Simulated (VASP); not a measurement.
# Lu3Al (Pm-3m) in VASP: a series of runs

Lu3Al is run at these levels: r2SCAN; tasks: single point.

Everything below comes from runs of VASP 6.6.1. Logs are shortened: lines on timing, memory, paths and dates and some standing lists are left out, and cuts for length are marked.

**1. The cell of the first run**

It takes space group Pm-3m (No. 221, cubic). Conventional cell: a = 4.467 Å, b = 4.467 Å, c = 4.467 Å, α = 90.00°, β = 90.00°, γ = 90.00°. Within 4.2 Å of Lu (site symmetry 4/mmm) lie 8 Lu at 3.16 Å and 4 Al at 3.16 Å. Al (site symmetry m-3m) has 12 Lu at 3.16 Å within 4.2 Å.

**2. Single point, r2SCAN**

File POSCAR:

```
Lu3Al
1.0
    4.4668849123      0.0000000000      0.0000000000
    0.0000000000      4.4668849123      0.0000000000
    0.0000000000      0.0000000000      4.4668849123
Lu Al
3 1
Direct
    0.0000000000      0.5000000000      0.5000000000
    0.5000000000      0.0000000000      0.5000000000
    0.5000000000      0.5000000000      0.0000000000
    0.0000000000      0.0000000000      0.0000000000
```

File INCAR.step1:

```
  ALGO = Normal
  EDIFF = 1E-4
  ENCUT = 520
  GGA = PE
  ISMEAR = -1
  LASPH = True
  LCHARG = False
  LREAL = False
  LWAVE = True
  NBANDS = 47
  NELM = 80
  PREC = Accurate
  SIGMA = 0.1
```

File INCAR.step2:

```
  ALGO = Normal
  EDIFF = 1E-7
  ENCUT = 520
  ISIF = 2
  ISMEAR = -1
  ISTART = 1
  LASPH = True
  LCHARG = False
  LMIXTAU = True
  LREAL = False
  LWAVE = False
  METAGGA = R2SCAN
  NBANDS = 47
  NELM = 80
  PREC = Accurate
  SIGMA = 0.1
```

File KPOINTS:

```
k-points
0
Gamma
  5 5 5
```

Potentials or basis: VASP PAW PBE potentials, release 64 (Lu, Al).

Launch:

```
> cat potpaw_PBE.64/Lu/POTCAR potpaw_PBE.64/Al/POTCAR > POTCAR
> cp INCAR.step1 INCAR
> mpirun -np 1 vasp_std > vasp.out
> cp INCAR.step2 INCAR
> mpirun -np 1 vasp_std > vasp.out
```

OUTCAR:

```text
EDIFF = 1E-7
   ENCUT = 520
   ISIF = 2
   ISMEAR = -1
   ISTART = 1
   LASPH = True
   LREAL = False
   METAGGA = R2SCAN
   NELM = 80
   PREC = Accurate

 ion  position               nearest neighbor table
   1  0.000  0.500  0.500-   2 3.16   3 3.16   4 3.16   3 3.16   4 3.16   2 3.16   4 3.16   4 3.16
                             2 3.16   3 3.16   3 3.16   2 3.16
   2  0.500  0.000  0.500-   1 3.16   3 3.16   4 3.16   3 3.16   4 3.16   1 3.16   3 3.16   3 3.16
                             1 3.16   4 3.16   4 3.16   1 3.16
   3  0.500  0.500  0.000-   1 3.16   2 3.16   4 3.16   1 3.16   2 3.16   2 3.16   4 3.16   2 3.16
                             1 3.16   4 3.16   1 3.16   4 3.16
   4  0.000  0.000  0.000-   1 3.16   2 3.16   3 3.16   1 3.16   2 3.16   1 3.16   3 3.16   1 3.16
                             2 3.16   3 3.16   2 3.16   3 3.16

  LATTYP: Found a simple cubic cell.
 ALAT       =     4.4668849123

  Lattice vectors:

 A1 = (   4.4668849123,   0.0000000000,   0.0000000000)
 A2 = (   0.0000000000,   4.4668849123,   0.0000000000)
 A3 = (   0.0000000000,   0.0000000000,   4.4668849123)

Analysis of symmetry for initial positions (statically):
=====================================================================
 Subroutine PRICEL returns:
 Original cell was already a primitive cell.

 Routine SETGRP: Setting up the symmetry group for a
 simple cubic supercell.

 Subroutine GETGRP returns: Found 48 space group operations
 (whereof 48 operations were pure point group operations)
 out of a pool of 48 trial point group operations.

The static configuration has the point symmetry O_h .

Analysis of symmetry for dynamics (positions and initial velocities):
=====================================================================
 Subroutine PRICEL returns:
 Original cell was already a primitive cell.

 Routine SETGRP: Setting up the symmetry group for a
 simple cubic supercell.

 Subroutine GETGRP returns: Found 48 space group operations
 (whereof 48 operations were pure point group operations)
 out of a pool of 48 trial point group operations.

The dynamic configuration has the point symmetry O_h .

 Subroutine INISYM returns: Found 48 space group operations
 (whereof 48 operations are pure point group operations),
 and found     1 'primitive' translations

----------------------------------------------------------------------------------------

                                     Primitive cell

  volume of cell :      89.1280

  direct lattice vectors                    reciprocal lattice vectors
     4.466884912  0.000000000  0.000000000     0.223869659  0.000000000  0.000000000
     0.000000000  4.466884912  0.000000000     0.000000000  0.223869659  0.000000000
     0.000000000  0.000000000  4.466884912     0.000000000  0.000000000  0.223869659

  length of vectors
     4.466884912  4.466884912  4.466884912     0.223869659  0.223869659  0.223869659

  position of ions in fractional coordinates (direct lattice)
     0.000000000  0.500000000  0.500000000
     0.500000000  0.000000000  0.500000000
     0.500000000  0.500000000  0.000000000
     0.000000000  0.000000000  0.000000000

  ion indices of the primitive-cell ions
   primitive index   ion index
                 1           1
                 2           2
                 3           3
                 4           4

----------------------------------------------------------------------------------------

 KPOINTS: k-points

Automatic generation of k-mesh.
 Grid dimensions read from file:
 generate k-points for:    5    5    5

 Generating k-lattice:

  Cartesian coordinates                     Fractional coordinates (reciprocal lattice)
     0.044773932  0.000000000  0.000000000     0.200000000  0.000000000  0.000000000
     0.000000000  0.044773932  0.000000000     0.000000000  0.200000000  0.000000000
     0.000000000  0.000000000  0.044773932     0.000000000  0.000000000  0.200000000

  Length of vectors
     0.044773932  0.044773932  0.044773932

  Shift w.r.t. Gamma in fractional coordinates (k-lattice)
     0.000000000  0.000000000  0.000000000

 Subroutine IBZKPT returns following result:
 ===========================================

 Found     10 irreducible k-points:

 Following reciprocal coordinates:
            Coordinates               Weight
  0.000000  0.000000  0.000000      1.000000
  0.200000  0.000000  0.000000      6.000000
  0.400000  0.000000  0.000000      6.000000
  0.200000  0.200000  0.000000     12.000000
  0.400000  0.200000  0.000000     24.000000
  0.400000  0.400000  0.000000     12.000000
  0.200000  0.200000  0.200000      8.000000
  0.400000  0.200000  0.200000     24.000000
  0.400000  0.400000  0.200000     24.000000
  0.400000  0.400000  0.400000      8.000000
   k-points           NKPTS =     10   k-points in BZ     NKDIM =     10   number of bands    NBANDS=     47
   number of dos      NEDOS =    301   number of ions     NIONS =      4
   total plane-waves  NPLWV =  46656
   dimension x,y,z NGX =    36 NGY =   36 NGZ =   36
   dimension x,y,z NGXF=    72 NGYF=   72 NGZF=   72
   ions per type =               3   1
   NGX,Y,Z   is equivalent  to a cutoff of  13.40, 13.40, 13.40 a.u.
   NGXF,Y,Z  is equivalent  to a cutoff of  26.80, 26.80, 26.80 a.u.
 SYSTEM =  unknown system
   PREC   = accura    normal or accurate (medium, high low for compatibility)
   ISTART =      1    job   : 0-new  1-cont  2-samecut
   ICHARG =      0    charge: 1-file 2-atom 10-const
   ISPIN  =      1    spin polarized calculation?
   LNONCOLLINEAR =      F non collinear calculations
   LSORBIT =      F    spin-orbit coupling
   LASPH  =      T    aspherical Exc in radial PAW
   ENCUT  =  520.0 eV  38.22 Ry    6.18 a.u.   8.31  8.31  8.31*2*pi/ulx,y,z
   NELM   =     80;   NELMIN=  2; NELMDL=  0     # of ELM steps
   EDIFF  = 0.1E-06   stopping-criterion for ELM
   LREAL  =      F    real-space projection
   EDIFFG = 0.1E-05   stopping-criterion for IOM
   NSW    =      0    number of steps for IOM
   IBRION =     -1    ionic relax: 0-MD 1-quasi-New 2-CG
   NFREE  =      0    steps in history (QN), initial steepest desc. (CG)
   ISIF   =      2    stress and relaxation
   ISYM   =      2    0-nonsym 1-usesym 2-fastsym
   POTIM  = 0.5000    time-step for ionic-motion
   TEBEG  =    0.0;   TEEND  =   0.0 temperature during run
   PSTRESS=    0.0 pullay stress
   NELECT =      78.0000    total number of electrons
   NUPDOWN=      -1.0000    fix difference up-down
   EMIN   =  10.00;   EMAX   =-10.00  energy-range for DOS
   EFERMI =   0.00;   METHOD = LEGACY
   ISMEAR =    -1;   SIGMA  =   0.10  broadening in eV -4-tet -1-fermi 0-gaus
   EFERMI_NEDOS =   21; number of points for ismear=-14 and -15
   IALGO  =     38    algorithm
   IMIX   =      4    mixing-type and parameters
     AMIX     =   0.40;   BMIX     =  1.00
     AMIX_MAG =   1.60;   BMIX_MAG =  1.00
  volume/ion in A,a.u.               =      22.28       150.37
  Fermi-wavevector in a.u.,A,eV,Ry     =   1.565915  2.959151 33.362720  2.452091
  Thomas-Fermi vector in A             =   2.668321
   LORBIT       =      0    0 simple, 1 ext, 2 COOP (PROOUT), +10 PAW based schemes
   METAGGA = R2SCAN    functional components
   LHFCALC =     F    Hartree Fock is set to
   AEXX    =    0.0000 exact exchange contribution
   IVDW    =     0    specifies the selected vdW correction
   LEPSILON=     F    determine dielectric tensor
   LRPA    =     F    only Hartree local field effects (RPA)
 non-spin polarized calculation
  energy-cutoff  :      520.00
  volume of cell :       89.13
 maximum number of plane-waves:      2425
 NGX is ok and might be reduce to    36
   NGX = 17   NGY = 17   NGZ = 17

 number of electron      77.9999954 magnetization

 Free energy of the ion-electron system (eV)
  ---------------------------------------------------
  ext. energy  EPLUGINS =         0.00000000
  ---------------------------------------------------
  free energy    TOTEN  =      -121.55530588 eV

  energy without entropy =     -121.41577734  energy(sigma->0) =     -121.48554161

 E-fermi :   3.8189     XC(G=0): -12.2873

 val. band max:        3.7343682529   @ k =   0.2000   0.2000   0.2000
 cond. band min:       3.8305681041   @ k =   0.2000   0.2000   0.0000
 fundamental gap:      0.0961998512
 Fermi energy:         3.8188660826

 k-point     1 :       0.0000    0.0000    0.0000
  band No.  band energies     occupation
      1     -53.8881      2.00000
      2     -53.7857      2.00000
      3     -53.7857      2.00000
      4     -24.3150      2.00000
      5     -24.3150      2.00000
      6     -24.3150      2.00000
[... 39 lines left out ...]
     46       7.8658      0.00000
     47      10.0064      0.00000

 k-point     2 :       0.2000    0.0000    0.0000
  band No.  band energies     occupation
      1     -53.8795      2.00000
      2     -53.7942      2.00000
      3     -53.7856      2.00000
      4     -24.2747      2.00000
      5     -24.2747      2.00000
      6     -24.2530      2.00000
[... 39 lines left out ...]
     46       8.3007      0.00000
     47       9.0160      0.00000

 k-point     3 :       0.4000    0.0000    0.0000
  band No.  band energies     occupation
      1     -53.8595      2.00000
      2     -53.8142      2.00000
      3     -53.7855      2.00000
      4     -24.1913      2.00000
      5     -24.1913      2.00000
      6     -24.0801      2.00000
[... 39 lines left out ...]
     46       8.0657      0.00000
     47       8.0657      0.00000

 k-point     4 :       0.2000    0.2000    0.0000
  band No.  band energies     occupation
      1     -53.8715      2.00000
      2     -53.7974      2.00000
      3     -53.7902      2.00000
      4     -24.3069      2.00000
      5     -24.2329      2.00000
      6     -24.1404      2.00000
[... 239 lines left out ...]
     46       8.0150      0.00000
     47       8.3297      0.00000

 k-point     9 :       0.4000    0.4000    0.2000
  band No.  band energies     occupation
      1     -53.8333      2.00000
      2     -53.8162      2.00000
      3     -53.8089      2.00000
      4     -24.4389      2.00000
      5     -24.1844      2.00000
      6     -24.0665      2.00000
[... 39 lines left out ...]
     46       7.4494      0.00000
     47       7.7864      0.00000

 k-point    10 :       0.4000    0.4000    0.4000
  band No.  band energies     occupation
      1     -53.8258      2.00000
      2     -53.8160      2.00000
      3     -53.8160      2.00000
      4     -24.5733      2.00000
      5     -24.1872      2.00000
      6     -24.1793      2.00000
[... 39 lines left out ...]
     46       7.5439      0.00000
     47       7.5439      0.00000

------------------------ aborting loop because EDIFF is reached ----------------------------------------

  FORCE on cell =-STRESS in cart. coord.  units (eV):
  Direction    XX          YY          ZZ          XY          YZ          ZX
  --------------------------------------------------------------------------------------
  -------------------------------------------------------------------------------------
  Total        4.1690388      4.1690388      4.1690388     -0.0000000      0.0000000     -0.0000000
  in kB       74.9432003     74.9432003     74.9432003     -0.0000000      0.0000000     -0.0000000
  external PRESSURE =      74.9432003 kB  Pullay stress =       0.0000000 kB

 VOLUME and BASIS-vectors are now :
 -----------------------------------------------------------------------------
  energy-cutoff  :      520.00
  volume of cell :       89.13
      direct lattice vectors                 reciprocal lattice vectors
     4.466884912  0.000000000  0.000000000     0.223869659  0.000000000  0.000000000
     0.000000000  4.466884912  0.000000000     0.000000000  0.223869659  0.000000000
     0.000000000  0.000000000  4.466884912     0.000000000  0.000000000  0.223869659

 POSITION                                       TOTAL-FORCE (eV/Angst)
 -----------------------------------------------------------------------------------
      0.00000      2.23344      2.23344         0.000000      0.000000      0.000000
      2.23344      0.00000      2.23344         0.000000      0.000000      0.000000
      2.23344      2.23344      0.00000         0.000000      0.000000      0.000000
      0.00000      0.00000      0.00000         0.000000      0.000000      0.000000
 -----------------------------------------------------------------------------------
    total drift:                                0.000000      0.000000      0.000000

  FREE ENERGIE OF THE ION-ELECTRON SYSTEM (eV)
  ---------------------------------------------------
  free  energy   TOTEN  =      -121.5553058833 eV

  energy  without entropy=     -121.4157773388  energy(sigma->0) =     -121.48554161
```

Run time: 2.2 min. Hardware: 1 thread of AMD EPYC 9R45 (Zen 5), shared host; peak memory 0.2 GiB.

Results:

| Property | Result |
| --- | --- |
| Free energy | -121.5553 eV |
| Pressure | 7.5 GPa |
| Band gap on the k mesh | zero (bands 39 and 40 overlap by 0.88 eV) |

Caveat: the cell stands under pressure; the PAW data sets were made with another functional, which shifts forces and pressure a little; spin-orbit coupling is left out, which moves the levels of the heavy elements.

**3. Single point, r2SCAN**

This run uses another cell than the first one, of 22.90 Å³/atom.

File POSCAR:

```
Lu3Al
1.0
    4.5078677971      0.0000000000      0.0000000000
    0.0000000000      4.5078677971      0.0000000000
    0.0000000000      0.0000000000      4.5078677971
Lu Al
3 1
Direct
    0.0000000000      0.5000000000      0.5000000000
    0.5000000000      0.0000000000      0.5000000000
    0.5000000000      0.5000000000      0.0000000000
    0.0000000000      0.0000000000      0.0000000000
```

File INCAR.step1:

```
PREC = Accurate
ENCUT = 520
ISMEAR = -1
SIGMA = 0.1
LREAL = F
LASPH = T
NELM = 80
NBANDS = 47
GGA = PE
ALGO = Normal
EDIFF = 1E-4
LWAVE = T
LCHARG = F
```

File INCAR.step2:

```
PREC = Accurate
ENCUT = 520
EDIFF = 1E-7
ISMEAR = -1
SIGMA = 0.1
LREAL = F
LASPH = T
NELM = 80
ALGO = Normal
ISIF = 2
LWAVE = F
LCHARG = F
METAGGA = R2SCAN
LMIXTAU = T
NBANDS = 47
ISTART = 1
```

File KPOINTS:

```
regular mesh
0
Gamma
  5 5 5
```

Potentials or basis: VASP PAW PBE potentials, release 64 (Lu, Al).

Launch:

```
> cat potpaw_PBE.64/Lu/POTCAR potpaw_PBE.64/Al/POTCAR > POTCAR
> cp INCAR.step1 INCAR
> mpirun -np 1 vasp_std > vasp.out
> cp INCAR.step2 INCAR
> mpirun -np 1 vasp_std > vasp.out
```

Wall time 2.7 min (1 thread of AMD EPYC 9R45 (Zen 5), shared host); peak memory 0.21 GiB.

The run converged. Its results:

- Free energy: -121.6567 eV
- Pressure: 5.2 GPa
- Band gap on the k mesh: zero (bands 39 and 40 overlap by 0.90 eV)

Levels at points of the mesh, in eV from the Fermi level:
| k point | band 36 | band 37 | band 38 | band 39 | band 40 | band 41 | band 42 | band 43 |
| --- | --- | --- | --- | --- | --- | --- | --- | --- |
| (0.00, 0.00, 0.00) | -1.52 | -1.52 | -0.60 | -0.60 | -0.60 | 0.76 | 0.76 | 0.76 |

Caveat: the cell stands under pressure; the PAW data sets were made with another functional, which shifts forces and pressure a little; spin-orbit coupling is left out, which moves the levels of the heavy elements.

[end of part 1 of 2]

The gap in the log of VASP goes by the Fermi energy; the results here count the filled bands.